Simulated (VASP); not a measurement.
# Ca2H3Br (P-3m1) in VASP: single point with r2SCAN

Aim: the single point of Ca2H3Br with r2SCAN.

All numbers are computed with VASP 6.6.1; they aren't measurements. Logs are shortened: lines on timing, memory, paths and dates and some standing lists are left out, and cuts for length are marked.

### 1 The structure

It takes space group P-3m1 (No. 164, trigonal). Conventional cell: a = 3.903 Å, b = 3.903 Å, c = 6.854 Å, α = 90.00°, β = 90.00°, γ = 120.00°. Ca (site symmetry 3m) has 7 H at 2.27 to 2.59 Å as nearest neighbours. H (site symmetry 3m) has 4 Ca at 2.27 to 2.30 Å and 3 H at 2.48 Å as nearest neighbours. Around H (site symmetry -3m) lie 6 H at 2.48 Å and 6 Ca at 2.59 Å. Around Br (site symmetry -3m) lie 6 Ca at 3.12 Å and 8 H at 3.29 to 3.43 Å.

The cell comes from a database or a generator and needn't be the stable form of this composition.

### 2 Single point, r2SCAN

The input, POSCAR:

```
Ca2H3Br
1.0
    3.9029400000      0.0000000000      0.0000000000
   -1.9514700000      3.3800500000      0.0000000000
    0.0000000000      0.0000000000      6.8535300000
Ca H Br
2 3 1
Direct
    0.6666666667      0.3333333333      0.1857600000
    0.3333333333      0.6666666667      0.8142400000
    0.6666666667      0.3333333333      0.8504800000
    0.3333333333      0.6666666667      0.1495200000
    0.0000000000      0.0000000000      0.0000000000
    0.0000000000      0.0000000000      0.5000000000
```

The input, INCAR.step1:

```
PREC = Accurate
ENCUT = 520
ISMEAR = 0
SIGMA = 0.01
LREAL = F
LASPH = T
NELM = 80
NBANDS = 24
GGA = PE
ALGO = Normal
EDIFF = 1E-4
LWAVE = T
LCHARG = F
```

The input, INCAR.step2:

```
PREC = Accurate
ENCUT = 520
EDIFF = 1E-7
ISMEAR = 0
SIGMA = 0.01
LREAL = F
LASPH = T
NELM = 80
ALGO = Normal
ISIF = 2
LWAVE = F
LCHARG = F
METAGGA = R2SCAN
LMIXTAU = T
NBANDS = 24
ISTART = 1
```

The input, KPOINTS:

```
Automatic mesh
0
Gamma
  6 6 4
```

Potentials or basis: VASP PAW PBE potentials, release 64 (Ca_sv, H, Br).

Launch:

```sh
cat potpaw_PBE.64/Ca_sv/POTCAR potpaw_PBE.64/H/POTCAR potpaw_PBE.64/Br/POTCAR > POTCAR
cp INCAR.step1 INCAR
mpirun -np 1 vasp_std > vasp.out
cp INCAR.step2 INCAR
mpirun -np 1 vasp_std > vasp.out
```

OUTCAR:

```text
PREC = Accurate
   ENCUT = 520
   EDIFF = 1E-7
   ISMEAR = 0
   LREAL = F
   LASPH = T
   NELM = 80
   ISIF = 2
   METAGGA = R2SCAN
   ISTART = 1

 ion  position               nearest neighbor table
   1  0.667  0.333  0.186-
   2  0.333  0.667  0.814-
   3  0.667  0.333  0.850-
   4  0.333  0.667  0.150-
   5  0.000  0.000  0.000-
   6  0.000  0.000  0.500-

  LATTYP: Found a hexagonal cell.
 ALAT       =     3.9029400000
 C/A-ratio  =     1.7559916371

  Lattice vectors:

 A1 = (   3.9029400000,   0.0000000000,   0.0000000000)
 A2 = (  -1.9514700000,   3.3800500000,   0.0000000000)
 A3 = (   0.0000000000,   0.0000000000,   6.8535300000)

Analysis of symmetry for initial positions (statically):
=====================================================================
 Subroutine PRICEL returns:
 Original cell was already a primitive cell.

 Routine SETGRP: Setting up the symmetry group for a
 hexagonal supercell.

 Subroutine GETGRP returns: Found 12 space group operations
 (whereof 12 operations were pure point group operations)
 out of a pool of 24 trial point group operations.

The static configuration has the point symmetry D_3d.

Analysis of symmetry for dynamics (positions and initial velocities):
=====================================================================
 Subroutine PRICEL returns:
 Original cell was already a primitive cell.

 Routine SETGRP: Setting up the symmetry group for a
 hexagonal supercell.

 Subroutine GETGRP returns: Found 12 space group operations
 (whereof 12 operations were pure point group operations)
 out of a pool of 24 trial point group operations.

The dynamic configuration has the point symmetry D_3d.

 Subroutine INISYM returns: Found 12 space group operations
 (whereof 12 operations are pure point group operations),
 and found     1 'primitive' translations

----------------------------------------------------------------------------------------

                                     Primitive cell

  volume of cell :      90.4127

  direct lattice vectors                    reciprocal lattice vectors
     3.902940000  0.000000000  0.000000000     0.256217108  0.147926806  0.000000000
    -1.951470000  3.380050000  0.000000000     0.000000000  0.295853612  0.000000000
[... 92 lines left out ...]
   EDIFF  = 0.1E-06   stopping-criterion for ELM
   LREAL  =      F    real-space projection
   EDIFFG = 0.1E-05   stopping-criterion for IOM
   NSW    =      0    number of steps for IOM
   IBRION =     -1    ionic relax: 0-MD 1-quasi-New 2-CG
   NFREE  =      0    steps in history (QN), initial steepest desc. (CG)
   ISIF   =      2    stress and relaxation
   ISYM   =      2    0-nonsym 1-usesym 2-fastsym
   POTIM  = 0.5000    time-step for ionic-motion
   TEBEG  =    0.0;   TEEND  =   0.0 temperature during run
   PSTRESS=    0.0 pullay stress
   NELECT =      30.0000    total number of electrons
   NUPDOWN=      -1.0000    fix difference up-down
   EMIN   =  10.00;   EMAX   =-10.00  energy-range for DOS
   EFERMI =   0.00;   METHOD = LEGACY
   ISMEAR =     0;   SIGMA  =   0.01  broadening in eV -4-tet -1-fermi 0-gaus
   EFERMI_NEDOS =   21; number of points for ismear=-14 and -15
   IALGO  =     38    algorithm
   IMIX   =      4    mixing-type and parameters
     AMIX     =   0.40;   BMIX     =  1.00
     AMIX_MAG =   1.60;   BMIX_MAG =  1.00
  volume/ion in A,a.u.               =      15.07       101.69
  Fermi-wavevector in a.u.,A,eV,Ry     =   1.133371  2.141761 17.477093  1.284530
  Thomas-Fermi vector in A             =   2.270074
   LORBIT       =      0    0 simple, 1 ext, 2 COOP (PROOUT), +10 PAW based schemes
   METAGGA = R2SCAN    functional components
   LHFCALC =     F    Hartree Fock is set to
   AEXX    =    0.0000 exact exchange contribution
   IVDW    =     0    specifies the selected vdW correction
   LEPSILON=     F    determine dielectric tensor
   LRPA    =     F    only Hartree local field effects (RPA)
 non-spin polarized calculation
 Gauss-broadening in eV      SIGMA  =   0.01
  energy-cutoff  :      520.00
  volume of cell :       90.41
 maximum number of plane-waves:      2454
 NGX is ok and might be reduce to    30
   NGX = 15   NGY = 15   NGZ = 25

 number of electron      29.9999998 magnetization

 Free energy of the ion-electron system (eV)
  ---------------------------------------------------
  ext. energy  EPLUGINS =         0.00000000
  ---------------------------------------------------
  free energy    TOTEN  =       -44.20002803 eV

  energy without entropy =      -44.20002803  energy(sigma->0) =      -44.20002803

 E-fermi :   3.6155     XC(G=0):  -9.6243

 val. band max:        3.5634484008   @ k =   0.0000   0.0000   0.5000
 cond. band min:       5.6844916260   @ k =   0.1667   0.1667   0.5000
 fundamental gap:      2.1210432252
 Fermi energy:         3.6154820991

 k-point     1 :       0.0000    0.0000    0.0000
  band No.  band energies     occupation
      1     -39.3243      2.00000
      2     -39.2824      2.00000
      3     -19.6704      2.00000
      4     -19.4125      2.00000
      5     -19.3893      2.00000
      6     -19.3892      2.00000
[... 637 lines left out ...]
     23       8.5277      0.00000
     24       8.5478      0.00000

------------------------ aborting loop because EDIFF is reached ----------------------------------------

  FORCE on cell =-STRESS in cart. coord.  units (eV):
  Direction    XX          YY          ZZ          XY          YZ          ZX
  --------------------------------------------------------------------------------------
  -------------------------------------------------------------------------------------
  Total       -0.0608674     -0.0608675      0.0039474     -0.0000000     -0.0000000      0.0000000
  in kB       -1.0786132     -1.0786163      0.0699506     -0.0000000     -0.0000000      0.0000000
  external PRESSURE =      -0.6957597 kB  Pullay stress =       0.0000000 kB

 VOLUME and BASIS-vectors are now :
 -----------------------------------------------------------------------------
  energy-cutoff  :      520.00
  volume of cell :       90.41
      direct lattice vectors                 reciprocal lattice vectors
     3.902940000  0.000000000  0.000000000     0.256217108  0.147926806  0.000000000
    -1.951470000  3.380050000  0.000000000     0.000000000  0.295853612  0.000000000
     0.000000000  0.000000000  6.853530000     0.000000000  0.000000000  0.145910210

 POSITION                                       TOTAL-FORCE (eV/Angst)
 -----------------------------------------------------------------------------------
      1.95147      1.12668      1.27311         0.000000     -0.000000     -0.028785
     -0.00000      2.25337      5.58042        -0.000000      0.000000      0.028785
      1.95147      1.12668      5.82879        -0.000000     -0.000000     -0.001326
     -0.00000      2.25337      1.02474        -0.000000     -0.000000      0.001326
      0.00000      0.00000      0.00000        -0.000000     -0.000000      0.000000
      0.00000      0.00000      3.42677        -0.000000     -0.000000      0.000000
 -----------------------------------------------------------------------------------
    total drift:                               -0.000000      0.000000     -0.000000

  FREE ENERGIE OF THE ION-ELECTRON SYSTEM (eV)
  ---------------------------------------------------
  free  energy   TOTEN  =       -44.2000280327 eV

  energy  without entropy=      -44.2000280327  energy(sigma->0) =      -44.20002803
```

OUTCAR.step1:

```text
PREC = Accurate
   ENCUT = 520
   ISMEAR = 0
   LREAL = F
[... 884 lines left out ...]
      1.95147      1.12668      5.82879         0.000000     -0.000000      0.017209
     -0.00000      2.25337      1.02474         0.000000      0.000000     -0.017209
      0.00000      0.00000      0.00000        -0.000000      0.000000      0.000000
      0.00000      0.00000      3.42677        -0.000000      0.000000      0.000000
 -----------------------------------------------------------------------------------
    total drift:                               -0.000000      0.000000     -0.000000

  FREE ENERGIE OF THE ION-ELECTRON SYSTEM (eV)
  ---------------------------------------------------
  free  energy   TOTEN  =       -21.2418499983 eV

  energy  without entropy=      -21.2418499983  energy(sigma->0) =      -21.24185000
```

Run time: 2.8 min. Hardware: 1 thread of Intel Xeon Platinum 8488C (Sapphire Rapids), shared host; peak memory 0.24 GiB.

Results:

| Item | Value |
| --- | --- |
| Free energy | -44.2000 eV |
| Pressure | -0.1 GPa |
| Largest force | 0.029 eV/Å |
| Band gap on the k mesh | 2.12 eV, indirect (least direct gap 2.51 eV) |

Forces on the atoms (eV/Å):
```
Ca   0.000  0.000 -0.029
Ca   0.000  0.000  0.029
H    0.000  0.000 -0.001
H    0.000  0.000  0.001
H    0.000  0.000  0.000
Br   0.000  0.000  0.000
```

Stress tensor (GPa, compression positive):
```
-0.11  0.00  0.00
 0.00 -0.11  0.00
 0.00  0.00  0.01
```

Caveat: the PAW data sets were made with another functional, which shifts forces and pressure a little.
